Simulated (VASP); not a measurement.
An input for VASP 6.6.1 (ZrGe2S):

The input INCAR:

```
SYSTEM = ZrGe2S
PREC = Accurate
ENCUT = 520
EDIFF = 1E-7
ISMEAR = -5
SIGMA = 0.2
LREAL = .FALSE.
LASPH = .TRUE.
NELM = 60
ALGO = Normal
ISIF = 2
LWAVE = .FALSE.
LCHARG = .TRUE.
LMAXMIX = 4
LDIPOL = .TRUE.
IDIPOL = 3
DIPOL = 0.5 0.5 0.500
GGA = CA
NBANDS = 56
```

KPOINTS

```
Automatic mesh
0
G
  1 1 1
  0 0 0
```

POSCAR

```
ZrGe2S
1.0
    3.6260000000      0.0000000000      0.0000000000
    0.0000000000      3.6260000000      0.0000000000
    0.0000000000      0.0000000000     23.0190000000
Ge Zr S
4 2 2
Direct
    0.0000000000      0.0000000000      0.3258178027
    0.5000000000      0.5000000000      0.3258178027
    0.0000000000      0.0000000000      0.6741821973
    0.5000000000      0.5000000000      0.6741821973
    0.0000000000      0.5000000000      0.4219663756
    0.5000000000      0.0000000000      0.5780336244
    0.5000000000      0.0000000000      0.4574995439
    0.0000000000      0.5000000000      0.5425004561
```

Potentials or basis: VASP PAW LDA potentials, release 64 (Ge_d, Zr_sv, S).

The run is started by

```bash
$ cat potpaw_LDA.64/Ge_d/POTCAR potpaw_LDA.64/Zr_sv/POTCAR potpaw_LDA.64/S/POTCAR > POTCAR
$ mpirun -np 1 vasp_std > vasp.out
```

Question: Does this run start?

Answer: The run stopped without a result. It printed:

OUTCAR:

```text
SYSTEM = ZrGe2S
   PREC = Accurate
   ENCUT = 520
   EDIFF = 1E-7
   ISMEAR = -5
   LREAL = .FALSE.
   LASPH = .TRUE.
   NELM = 60
   ISIF = 2
   GGA = CA
[... 115 lines left out ...]
|     EEEEEEE  RRRRRR   RRRRRR   OOOOOOO  RRRRRR      ###     ###     ###     |
|     E        R     R  R     R  O     O  R     R     ###     ###     ###     |
|     E        R     R  R     R  O     O  R     R     ###     ###     ###     |
|     EEEEE    RRRRRR   RRRRRR   O     O  RRRRRR       #       #       #      |
|     E        R   R    R   R    O     O  R   R                               |
|     E        R    R   R    R   O     O  R    R      ###     ###     ###     |
|     EEEEEEE  R     R  R     R  OOOOOOO  R     R     ###     ###     ###     |
|                                                                             |
|     IBZKPT: tetrahedron method fails for NKPT<4. NKPT = 1                   |
|                                                                             |
|       ---->  I REFUSE TO CONTINUE WITH THIS SICK JOB ... BYE!!! <----       |
|                                                                             |
 -----------------------------------------------------------------------------
```

On the terminal:

```text
POSCAR found type information on POSCAR GeZrS
 POSCAR found :  3 types and       8 ions
[... 18 lines left out ...]

1
```

Cost: the VASP run behind this (8 atoms in its input) lasted 0.5 s of wall time on one MPI rank of AMD EPYC 9R45 (Zen 5). The host was shared with other jobs, which can slow a run.
